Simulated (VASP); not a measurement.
# Sr2Be (I4/mmm) in VASP: a series of runs

Runs on Sr2Be. Level: PBE. Tasks: single point.

All numbers are computed with VASP 6.6.1; they aren't measurements. Logs are shortened: lines on timing, memory, paths and dates and some standing lists are left out, and cuts for length are marked.

## (1) The cell of the first run

The structure is tetragonal, space group I4/mmm (No. 139). The conventional cell has a = 3.782 Å, b = 3.782 Å, c = 13.766 Å, α = 90.00°, β = 90.00°, γ = 90.00°. Within 4.5 Å of Sr (site symmetry 4mm) lie 4 Be at 3.42 Å and 9 Sr at 3.75 to 4.26 Å. Be (site symmetry 4/mmm) has 8 Sr at 3.42 Å and 4 Be at 3.78 Å within 4.5 Å.

## (2) Single point, PBE (Mg replaced by Be, lengths x 0.949, strained)

The input, INCAR:

```
  ALGO = Normal
  EDIFF = 1E-7
  ENCUT = 520
  GGA = PE
  ISIF = 2
  ISMEAR = 0
  LASPH = True
  LCHARG = True
  LELF = True
  LREAL = False
  LVHAR = True
  LWAVE = False
  NBANDS = 18
  NELM = 100
  PREC = Accurate
  SIGMA = 0.1
```

The input, KPOINTS:

```
k-points
0
Gamma
  6 6 6
```

The input, POSCAR:

```
Sr2Be
1.0
   -1.8909984804      1.8909984804      6.8828234103
    1.8909984804     -1.8909984804      6.8828234103
    1.8909984804      1.8909984804     -6.8828234103
Sr Be
2 1
Direct
    0.3453596932      0.3453596932      0.0000000000
    0.6546403068      0.6546403068      0.0000000000
    0.0000000000      0.0000000000      0.0000000000
```

Potentials or basis: VASP PAW PBE potentials, release 64 (Sr_sv, Be).

Run with:

```sh
cat potpaw_PBE.64/Sr_sv/POTCAR potpaw_PBE.64/Be/POTCAR > POTCAR
mpirun -np 1 vasp_std > vasp.out
```

OUTCAR:

```text
EDIFF = 1E-7
   ENCUT = 520
   GGA = PE
   ISIF = 2
   ISMEAR = 0
   LASPH = True
   LREAL = False
   NELM = 100
   PREC = Accurate

 ion  position               nearest neighbor table
   1  0.345  0.345  0.000-   3 3.42   3 3.42   3 3.42   3 3.42   2 3.75   2 3.75   2 3.75   2 3.75
                             2 4.26
   2  0.655  0.655  0.000-   3 3.42   3 3.42   3 3.42   3 3.42   1 3.75   1 3.75   1 3.75   1 3.75
                             1 4.26
   3  0.000  0.000  0.000-   2 3.42   2 3.42   2 3.42   1 3.42   2 3.42   1 3.42   1 3.42   1 3.42

  LATTYP: Found a body centered tetragonal cell.
 ALAT       =     3.7819969608
 C/A-ratio  =     3.6397826236

  Lattice vectors:

 A1 = (  -1.8909984804,   1.8909984804,   6.8828234103)
 A2 = (   1.8909984804,  -1.8909984804,   6.8828234103)
 A3 = (   1.8909984804,   1.8909984804,  -6.8828234103)

Analysis of symmetry for initial positions (statically):
=====================================================================
 Subroutine PRICEL returns:
 Original cell was already a primitive cell.

 Routine SETGRP: Setting up the symmetry group for a
 body centered tetragonal supercell.

 Subroutine GETGRP returns: Found 16 space group operations
 (whereof 16 operations were pure point group operations)
 out of a pool of 16 trial point group operations.

The static configuration has the point symmetry D_4h.

Analysis of symmetry for dynamics (positions and initial velocities):
=====================================================================
 Subroutine PRICEL returns:
 Original cell was already a primitive cell.

 Routine SETGRP: Setting up the symmetry group for a
 body centered tetragonal supercell.

 Subroutine GETGRP returns: Found 16 space group operations
 (whereof 16 operations were pure point group operations)
 out of a pool of 16 trial point group operations.

The dynamic configuration has the point symmetry D_4h.

 Subroutine INISYM returns: Found 16 space group operations
 (whereof 16 operations are pure point group operations),
 and found     1 'primitive' translations

----------------------------------------------------------------------------------------

                                     Primitive cell
[... 88 lines left out ...]
   LNONCOLLINEAR =      F non collinear calculations
   LSORBIT =      F    spin-orbit coupling
   LASPH  =      T    aspherical Exc in radial PAW
   ENCUT  =  520.0 eV  38.22 Ry    6.18 a.u.  13.73 13.73 13.73*2*pi/ulx,y,z
   NELM   =    100;   NELMIN=  2; NELMDL= -5     # of ELM steps
   EDIFF  = 0.1E-06   stopping-criterion for ELM
   LREAL  =      F    real-space projection
   EDIFFG = 0.1E-05   stopping-criterion for IOM
   NSW    =      0    number of steps for IOM
   IBRION =     -1    ionic relax: 0-MD 1-quasi-New 2-CG
   NFREE  =      0    steps in history (QN), initial steepest desc. (CG)
   ISIF   =      2    stress and relaxation
   ISYM   =      2    0-nonsym 1-usesym 2-fastsym
   POTIM  = 0.5000    time-step for ionic-motion
   TEBEG  =    0.0;   TEEND  =   0.0 temperature during run
   PSTRESS=    0.0 pullay stress
   NELECT =      22.0000    total number of electrons
   NUPDOWN=      -1.0000    fix difference up-down
   EMIN   =  10.00;   EMAX   =-10.00  energy-range for DOS
   EFERMI =   0.00;   METHOD = LEGACY
   ISMEAR =     0;   SIGMA  =   0.10  broadening in eV -4-tet -1-fermi 0-gaus
   EFERMI_NEDOS =   21; number of points for ismear=-14 and -15
   IALGO  =     38    algorithm
   IMIX   =      4    mixing-type and parameters
     AMIX     =   0.40;   BMIX     =  1.00
     AMIX_MAG =   1.60;   BMIX_MAG =  1.00
  volume/ion in A,a.u.               =      32.82       221.45
  Fermi-wavevector in a.u.,A,eV,Ry     =   0.993450  1.877349 13.428177  0.986943
  Thomas-Fermi vector in A             =   2.125333
   LORBIT       =      0    0 simple, 1 ext, 2 COOP (PROOUT), +10 PAW based schemes
   GGA     = PE    functional components
   LHFCALC =     F    Hartree Fock is set to
   AEXX    =    0.0000 exact exchange contribution
   IVDW    =     0    specifies the selected vdW correction
   LEPSILON=     F    determine dielectric tensor
   LRPA    =     F    only Hartree local field effects (RPA)
 non-spin polarized calculation
 Gauss-broadening in eV      SIGMA  =   0.10
  energy-cutoff  :      520.00
  volume of cell :       98.45
 maximum number of plane-waves:      2666
   NGX = 27   NGY = 27   NGZ = 27

 number of electron      22.0000000 magnetization

 Free energy of the ion-electron system (eV)
  ---------------------------------------------------
  ext. energy  EPLUGINS =         0.00000000
  ---------------------------------------------------
  free energy    TOTEN  =        -5.34196872 eV

  energy without entropy =       -5.32900324  energy(sigma->0) =       -5.33548598

 E-fermi :   2.2074     XC(G=0):  -8.3238

 val. band max:        2.1881632357   @ k =  -0.3333  -0.3333   0.3333
 cond. band min:       2.2162434848   @ k =   0.1667   0.1667   0.1667
 fundamental gap:      0.0280802491
 Fermi energy:         2.2074244941

 k-point     1 :       0.0000    0.0000    0.0000
  band No.  band energies     occupation
      1     -33.5240      2.00000
      2     -33.4670      2.00000
      3     -15.7491      2.00000
      4     -15.4420      2.00000
      5     -15.4420      2.00000
      6     -15.3561      2.00000
[... 481 lines left out ...]
      5     -15.4276      2.00000
      6     -15.3938      2.00000
[... 10 lines left out ...]
     17       6.0655      0.00000
     18       6.6180      0.00000

 [... further k-points ...]

------------------------ aborting loop because EDIFF is reached ----------------------------------------

  FORCE on cell =-STRESS in cart. coord.  units (eV):
  Direction    XX          YY          ZZ          XY          YZ          ZX
  --------------------------------------------------------------------------------------
  -------------------------------------------------------------------------------------
  Total        1.4690661      1.4690661      0.0959516      0.0000000      0.0000000      0.0000000
  in kB       23.9079824     23.9079824      1.5615433      0.0000000      0.0000000      0.0000000
  external PRESSURE =      16.4591694 kB  Pullay stress =       0.0000000 kB

 VOLUME and BASIS-vectors are now :
 -----------------------------------------------------------------------------
  energy-cutoff  :      520.00
  volume of cell :       98.45
      direct lattice vectors                 reciprocal lattice vectors
    -1.890998480  1.890998480  6.882823410     0.000000000  0.264410577  0.072644607
     1.890998480 -1.890998480  6.882823410     0.264410577  0.000000000  0.072644607
     1.890998480  1.890998480 -6.882823410     0.264410577  0.264410577  0.000000000

 POSITION                                       TOTAL-FORCE (eV/Angst)
 -----------------------------------------------------------------------------------
      0.00000      0.00000      4.75410         0.000000      0.000000      1.738080
      0.00000      0.00000      9.01155        -0.000000     -0.000000     -1.738080
      0.00000      0.00000      0.00000         0.000000      0.000000     -0.000000
 -----------------------------------------------------------------------------------
    total drift:                               -0.000000     -0.000000      0.000000

  FREE ENERGIE OF THE ION-ELECTRON SYSTEM (eV)
  ---------------------------------------------------
  free  energy   TOTEN  =        -5.3419687187 eV

  energy  without entropy=       -5.3290032352  energy(sigma->0) =       -5.33548598
```

OSZICAR:

```text
N       E                     dE             d eps       ncg     rms          rms(c)
DAV:   1     0.112523012094E+03    0.11252E+03   -0.10398E+04  1080   0.105E+03
DAV:   2     0.390608981408E+01   -0.10862E+03   -0.10669E+03  1326   0.237E+02
DAV:   3    -0.510113790367E+01   -0.90072E+01   -0.89278E+01  1928   0.503E+01
DAV:   4    -0.537657295898E+01   -0.27544E+00   -0.27483E+00  1426   0.746E+00
DAV:   5    -0.538439034211E+01   -0.78174E-02   -0.78137E-02  1696   0.104E+00    0.204E+01
DAV:   6    -0.534892600632E+01    0.35464E-01   -0.19700E-01  1360   0.147E+00    0.126E+01
DAV:   7    -0.534548001753E+01    0.34460E-02   -0.10812E-01  1384   0.217E+00    0.104E+00
DAV:   8    -0.534169745754E+01    0.37826E-02   -0.27973E-02  1360   0.586E-01    0.223E-01
DAV:   9    -0.534193200048E+01   -0.23454E-03   -0.16863E-03  1350   0.279E-01    0.937E-02
DAV:  10    -0.534195999471E+01   -0.27994E-04   -0.17191E-04  1436   0.656E-02    0.368E-02
DAV:  11    -0.534196867666E+01   -0.86820E-05   -0.24232E-05  1268   0.371E-02    0.889E-03
DAV:  12    -0.534196874615E+01   -0.69488E-07   -0.11542E-06  1478   0.704E-03    0.369E-03
DAV:  13    -0.534196871869E+01    0.27460E-07   -0.33661E-07  1222   0.428E-03
   1 F= -.53419687E+01 E0= -.53354860E+01  d E =-.129655E-01
```

stdout:

```text
POSCAR found type information on POSCAR SrBe
 POSCAR found :  2 types and       3 ions
 scaLAPACK will be used
 LDA part: xc-table for (Slater+PW92), standard interpolation
 POSCAR, INCAR and KPOINTS ok, starting setup
 FFT: planning ... GRIDC
 FFT: planning ... GRID_SOFT
 FFT: planning ... GRID
 WAVECAR not read
 entering main loop
```

It took 1.8 min on 1 thread of Intel Xeon Platinum 8488C (Sapphire Rapids), shared host; peak memory 0.4 GiB.

Results:

```yaml
Free_energy: -5.3420 eV
Pressure: 1.6 GPa
Largest_force: 1.738 eV/Å
Band_gap_on_the_k_mesh: zero (bands 11 and 12 overlap by 0.86 eV)
```

Forces in eV/Å, atoms in the order of the input:
```
Sr   0.000  0.000  1.738
Sr   0.000  0.000 -1.738
Be   0.000  0.000  0.000
```

Stress tensor (GPa, compression positive):
```
2.39 0.00 0.00
0.00 2.39 0.00
0.00 0.00 0.16
```

Caveat: the cell differs from its parent crystal (Mg replaced by Be, lengths x 0.949, strained); forces of over 1 eV/Å act on the atoms, so gaps and moduli don't describe the material at rest.

## (3) Single point, PBE (Mg replaced by Be, lengths x 0.949, strained)

The input, INCAR:

```
ALGO     = Normal         # electronic algorithm
EDIFF    = 1E-7           # SCF threshold, eV
ENCUT    = 520            # plane-wave cutoff, eV
GGA      = PE             # functional
ISIF     = 2              # what is computed and relaxed
ISMEAR   = 0              # smearing method
LASPH    = T              # aspherical terms in the spheres
LCHARG   = F              # write CHGCAR
LREAL    = F              # projectors in reciprocal space
LWAVE    = F              # write WAVECAR
NBANDS   = 18             # bands
NELM     = 100            # most SCF steps
PREC     = Accurate       # precision mode
SIGMA    = 0.1            # smearing width, eV
```

The input, KPOINTS:

```
k-points
0
Gamma
  16 16 16
```

POSCAR is that of step 2.

Potentials or basis: VASP PAW PBE potentials, release 64 (Sr_sv, Be).

Run with:

```sh
cat potpaw_PBE.64/Sr_sv/POTCAR potpaw_PBE.64/Be/POTCAR > POTCAR
mpirun -np 1 vasp_std > vasp.out
```

Run time: 19 min. Hardware: 1 thread of Intel Xeon Platinum 8488C (Sapphire Rapids), shared host; peak memory 0.84 GiB.

It converged, with:

- Free energy: -5.3577 eV
- Pressure: 1.6 GPa
- Largest force: 1.746 eV/Å
- Band gap on the k mesh: zero (bands 11 and 12 overlap by 0.96 eV)

Forces in eV/Å, atoms in the order of the input:
```
Sr   0.000  0.000  1.746
Sr   0.000  0.000 -1.746
Be   0.000  0.000  0.000
```

Stress tensor (GPa, compression positive):
```
2.17 0.00 0.00
0.00 2.17 0.00
0.00 0.00 0.33
```

Levels at points of the mesh, in eV from the Fermi level:
```
           k point  band 9  band 10  band 11  band 12  band 13  band 14
(0.00, 0.00, 0.00)   -4.67    -1.66    -1.00     0.73     2.01     2.92
(0.50, 0.00, 0.00)   -2.55    -1.70    -0.52     0.27     0.68     1.96
(0.50, 0.50, 0.00)   -1.76    -0.77    -0.53    -0.25     0.81     1.36
(0.50, 0.50, 0.50)   -4.07    -3.17     0.09     0.59     2.02     2.34
```

Caveat: the cell differs from its parent crystal (Mg replaced by Be, lengths x 0.949, strained); forces of over 1 eV/Å act on the atoms, so gaps and moduli don't describe the material at rest.

The gap in the log of VASP goes by the Fermi energy; the results here count the filled bands.